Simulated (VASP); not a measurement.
# YS (Fm-3m) in VASP: a series of runs, part 2 of 2

VASP 6.6.1.

## 4. Relaxation of cell and atoms, PBEsol, target pressure 10 GPa, at which the enthalpy is minimised

File INCAR:

```
PREC     = Accurate       # precision mode
ENCUT    = 600            # plane-wave cutoff, eV
EDIFF    = 1E-6           # SCF threshold, eV
ISMEAR   = -1             # smearing method
SIGMA    = 0.1            # smearing width, eV
LREAL    = F              # projectors in reciprocal space
LASPH    = T              # aspherical terms in the spheres
NELM     = 60             # most SCF steps
ALGO     = Normal         # electronic algorithm
ISIF     = 3              # what is computed and relaxed
LWAVE    = F              # write WAVECAR
LCHARG   = F              # write CHGCAR
GGA      = PS             # functional
IBRION   = 2              # ionic algorithm
NSW      = 100            # ionic steps
EDIFFG   = -0.002         # ionic threshold
PSTRESS  = 100.0
```

File KPOINTS:

```
Automatic mesh
0
Gamma
  16 16 16
```

File POSCAR:

```
YS
1.0
    0.0000000000      2.7305001199      2.7305001199
    2.7305001199      0.0000000000      2.7305001199
    2.7305001199      2.7305001199      0.0000000000
Y S
1 1
Direct
    0.5000000000      0.5000000000      0.5000000000
    0.0000000000      0.0000000000      0.0000000000
```

Launch:

```sh
$ cat potpaw_PBE.64/Y_sv/POTCAR potpaw_PBE.64/S/POTCAR > POTCAR
$ mpirun -np 1 vasp_std > vasp.out
```

Wall time 2.1 min (1 thread of Intel Xeon 6975P-C (Granite Rapids), shared host); peak memory 0.28 GiB.

It converged, with:

| Quantity | Value |
| --- | --- |
| Free energy | -15.3974 eV |
| Relaxed volume | 18.76 Å³/atom |
| Relaxed cell | a = 3.758 Å, b = 3.758 Å, c = 3.758 Å, α = 60.00°, β = 60.00°, γ = 60.00° |
| Space group after relaxing (to 0.1 Å) | Fm-3m (No. 225) |
| Energy change on relaxing (the run minimises the enthalpy) | +46.2 meV/atom |
| Ionic steps | 7 |
| Pressure after relaxing | 10.0 GPa |
| Band gap on the k mesh | zero (an odd number of electrons rules out a gap without spin polarisation) |

Step by step:
```csv
step,energy change (eV),largest force (eV/Å),pressure (GPa),volume (Å³)
1,0.0000,0.0000,-0.06,40.72
2,0.5499,0.0000,29.49,33.64
3,0.0871,0.0000,9.69,37.60
4,0.0916,0.0000,9.95,37.53
5,0.0955,0.0000,10.19,37.46
6,0.0888,0.0000,9.78,37.57
7,0.0924,0.0000,10.00,37.51
```

Final structure:
```
CELL_PARAMETERS angstrom
0.00000 2.65697 2.65697
2.65697 0.00000 2.65697
2.65697 2.65697 0.00000
ATOMIC_POSITIONS crystal
Y 0.50000 0.50000 0.50000
S 0.00000 0.00000 0.00000
```

Levels at points of the mesh, in eV from the Fermi level:
| k point | band 7 | band 8 | band 9 | band 10 | band 11 | band 12 |
| --- | --- | --- | --- | --- | --- | --- |
| (0.00, 0.00, 0.00) | -3.31 | -3.31 | -0.26 | -0.26 | -0.26 | 0.69 |
| (0.50, 0.00, 0.00) | -5.48 | -5.48 | 2.24 | 3.16 | 3.19 | 3.19 |
| (0.50, 0.50, 0.00) | -4.02 | -4.02 | -2.66 | 2.11 | 3.83 | 4.38 |

Caveat: the cell is relaxed towards a set pressure, so the run minimises the enthalpy, not the energy; the PAW data sets were made with another functional, which shifts forces and pressure a little; an odd number of electrons without spin polarisation forces a metal; a magnetic or distorted state may lie lower.

## 5. Relaxation of cell and atoms, PBEsol, target pressure 15 GPa, at which the enthalpy is minimised

File INCAR:

```
SYSTEM = YS
PREC     = Accurate       ! precision mode
ENCUT    = 600            ! plane-wave cutoff, eV
EDIFF    = 1E-6           ! SCF threshold, eV
ISMEAR   = -1             ! smearing method
SIGMA    = 0.1            ! smearing width, eV
LREAL    = .FALSE.        ! projectors in reciprocal space
LASPH    = .TRUE.         ! aspherical terms in the spheres
NELM     = 100            ! most SCF steps
ALGO     = Normal         ! electronic algorithm
ISIF     = 3              ! what is computed and relaxed
LWAVE    = .FALSE.        ! write WAVECAR
LCHARG   = .FALSE.        ! write CHGCAR
GGA      = PS             ! functional
IBRION   = 2              ! ionic algorithm
NSW      = 100            ! ionic steps
EDIFFG   = -0.002         ! ionic threshold
PSTRESS  = 150.0
```

File KPOINTS:

```
regular mesh
0
G
  16 16 16
  0 0 0
```

POSCAR is that of step 4.

Potentials or basis: VASP PAW PBE potentials, release 64 (Y_sv, S).

Launch:

```sh
$ cat potpaw_PBE.64/Y_sv/POTCAR potpaw_PBE.64/S/POTCAR > POTCAR
$ mpirun -np 1 vasp_std > vasp.out
```

OUTCAR:

```text
SYSTEM = YS
   PREC = Accurate
   ENCUT = 600
   EDIFF = 1E-6
   ISMEAR = -1
   LREAL = .FALSE.
   LASPH = .TRUE.
   NELM = 100
   ISIF = 3
   GGA = PS
   IBRION = 2
   NSW = 100
   EDIFFG = -0.002
   PSTRESS = 150.0

 ion  position               nearest neighbor table
   1  0.500  0.500  0.500-   2 2.73   2 2.73   2 2.73   2 2.73   2 2.73   2 2.73
   2  0.000  0.000  0.000-   1 2.73   1 2.73   1 2.73   1 2.73   1 2.73   1 2.73

  LATTYP: Found a face centered cubic cell.
 ALAT       =     5.4610002398

  Lattice vectors:

 A1 = (   0.0000000000,   2.7305001199,   2.7305001199)
 A2 = (   2.7305001199,   0.0000000000,   2.7305001199)
 A3 = (   2.7305001199,   2.7305001199,   0.0000000000)

Analysis of symmetry for initial positions (statically):
=====================================================================
 Subroutine PRICEL returns:
 Original cell was already a primitive cell.

 Routine SETGRP: Setting up the symmetry group for a
 face centered cubic supercell.

 Subroutine GETGRP returns: Found 48 space group operations
 (whereof 48 operations were pure point group operations)
 out of a pool of 48 trial point group operations.

The static configuration has the point symmetry O_h .

Analysis of symmetry for dynamics (positions and initial velocities):
=====================================================================
 Subroutine PRICEL returns:
 Original cell was already a primitive cell.
[... 383 lines left out ...]

 number of electron      17.0000000 magnetization

 Free energy of the ion-electron system (eV)
  ---------------------------------------------------
  ext. energy  EPLUGINS =         0.00000000
  ---------------------------------------------------
  free energy    TOTEN  =       -15.30437558 eV

  energy without entropy =      -15.28010580  energy(sigma->0) =      -15.29224069

 E-fermi :   7.7143     XC(G=0): -11.2848

 val. band max:        7.7040112543   @ k =   0.3750   0.1250   0.0000
 cond. band min:       7.7151984984   @ k =  -0.4375   0.3125   0.1250
 fundamental gap:      0.0111872441
 Fermi energy:         7.7142569364

 k-point     1 :       0.0000    0.0000    0.0000
  band No.  band energies     occupation
      1     -35.0550      2.00000
      2     -15.0181      2.00000
      3     -15.0181      2.00000
      4     -15.0181      2.00000
      5      -7.7507      2.00000
      6       4.4433      2.00000
      7       4.4433      2.00000
      8       4.4433      2.00000
      9       7.4275      1.89242
     10       7.4275      1.89242
     11       7.4275      1.89242
     12       8.4215      0.00170
[... 331 lines left out ...]
 k-point    24 :      -0.0625    0.0625    0.0000
  band No.  band energies     occupation
      1     -35.0493      2.00000
      2     -15.0978      2.00000
      3     -15.0344      2.00000
      4     -15.0183      2.00000
      5      -7.5806      2.00000
      6       3.7191      2.00000
      7       3.9635      2.00000
      8       4.2268      2.00000
      9       7.5391      1.70422
     10       7.5638      1.63643
     11       7.8815      0.31610
     12       8.7183      0.00009

 [... further k-points ...]

------------------------ aborting loop because EDIFF is reached ----------------------------------------

  FORCE on cell =-STRESS in cart. coord.  units (eV):
  Direction    XX          YY          ZZ          XY          YZ          ZX
  --------------------------------------------------------------------------------------
  -------------------------------------------------------------------------------------
  Total        3.3998780      3.3998780      3.3998780     -0.0000000      0.0000000      0.0000000
  in kB      149.9991857    149.9991857    149.9991857     -0.0000000      0.0000000      0.0000000
  external PRESSURE =      -0.0008143 kB  Pullay stress =     150.0000000 kB
[... 21 lines left out ...]
  energy  without entropy=      -15.2801057966  energy(sigma->0) =      -15.29224069

  enthalpy is  TOTEN    =       -11.9044791604 eV   P V=        3.3998964146

 reached required accuracy - stopping structural energy minimisation
```

It took 2.3 min on 1 thread of Intel Xeon 6975P-C (Granite Rapids), shared host; peak memory 0.28 GiB.

What came out:

```yaml
Free_energy: -15.3044 eV
Relaxed_volume: 18.16 Å³/atom
Relaxed_cell: a = 3.717 Å, b = 3.717 Å, c = 3.717 Å, α = 60.00°, β = 60.00°, γ = 60.00°
Space_group_after_relaxing_to_0.1_Å: Fm-3m (No. 225)
Energy_change_on_relaxing_the_run_minimises_the_enthalpy: +92.7 meV/atom
Ionic_steps: 7
Pressure_after_relaxing: 15.0 GPa
Band_gap_on_the_k_mesh: zero (an odd number of electrons rules out a gap without spin polarisation)
```

Step by step:
| step | energy change (eV) | largest force (eV/Å) | pressure (GPa) | volume (Å³) |
| --- | --- | --- | --- | --- |
| 1 | 0.0000 | 0.0000 | -0.06 | 40.72 |
| 2 | 1.3767 | 0.0000 | 55.42 | 30.45 |
| 3 | 0.1663 | 0.0000 | 14.06 | 36.53 |
| 4 | 0.1820 | 0.0000 | 14.86 | 36.35 |
| 5 | 0.1899 | 0.0000 | 15.27 | 36.27 |
| 6 | 0.1767 | 0.0000 | 14.59 | 36.41 |
| 7 | 0.1854 | 0.0000 | 15.00 | 36.31 |

Final structure:
```
Y S
1.0
     0.00000    2.62836    2.62836
     2.62836    0.00000    2.62836
     2.62836    2.62836    0.00000
Y S
1 1
Direct
  0.50000 0.50000 0.50000
  0.00000 0.00000 0.00000
```

Levels at points of the mesh, in eV from the Fermi level:
```csv
k point,band 6,band 7,band 8,band 9,band 10,band 11,band 12
"(0.00, 0.00, 0.00)",-3.27,-3.27,-3.27,-0.29,-0.29,-0.29,0.71
"(0.50, 0.00, 0.00)",-7.56,-5.56,-5.56,2.33,3.32,3.33,3.33
"(0.50, 0.50, 0.00)",-5.45,-3.98,-3.98,-2.77,2.19,4.07,4.57
```

Caveat: the cell is relaxed towards a set pressure, so the run minimises the enthalpy, not the energy; the PAW data sets were made with another functional, which shifts forces and pressure a little; an odd number of electrons without spin polarisation forces a metal; a magnetic or distorted state may lie lower.

## 6. Overview

| cell | gap on the mesh (eV) | pressure (GPa) |
| --- | --- | --- |
| relaxed to 4 GPa | none | 4.0 |
| relaxed to 7 GPa | none | 7.0 |
| relaxed to 10 GPa | none | 10.0 |
| relaxed to 15 GPa | none | 15.0 |

Alike in all rows: task relaxation of cell and atoms; level PBEsol; potentials or basis VASP PAW PBE potentials, release 64 (Y_sv, S); no spin polarisation; k mesh 16 × 16 × 16; cutoff (eV) 600; smearing fermi-dirac 0.1 eV.

Caveats: the cell is relaxed towards a set pressure, so the run minimises the enthalpy, not the energy; the PAW data sets were made with another functional, which shifts forces and pressure a little; an odd number of electrons without spin polarisation forces a metal; a magnetic or distorted state may lie lower.

Absolute energies hang on the potentials; compare differences alone.

The gap in the log of VASP goes by the Fermi energy; the results here count the filled bands.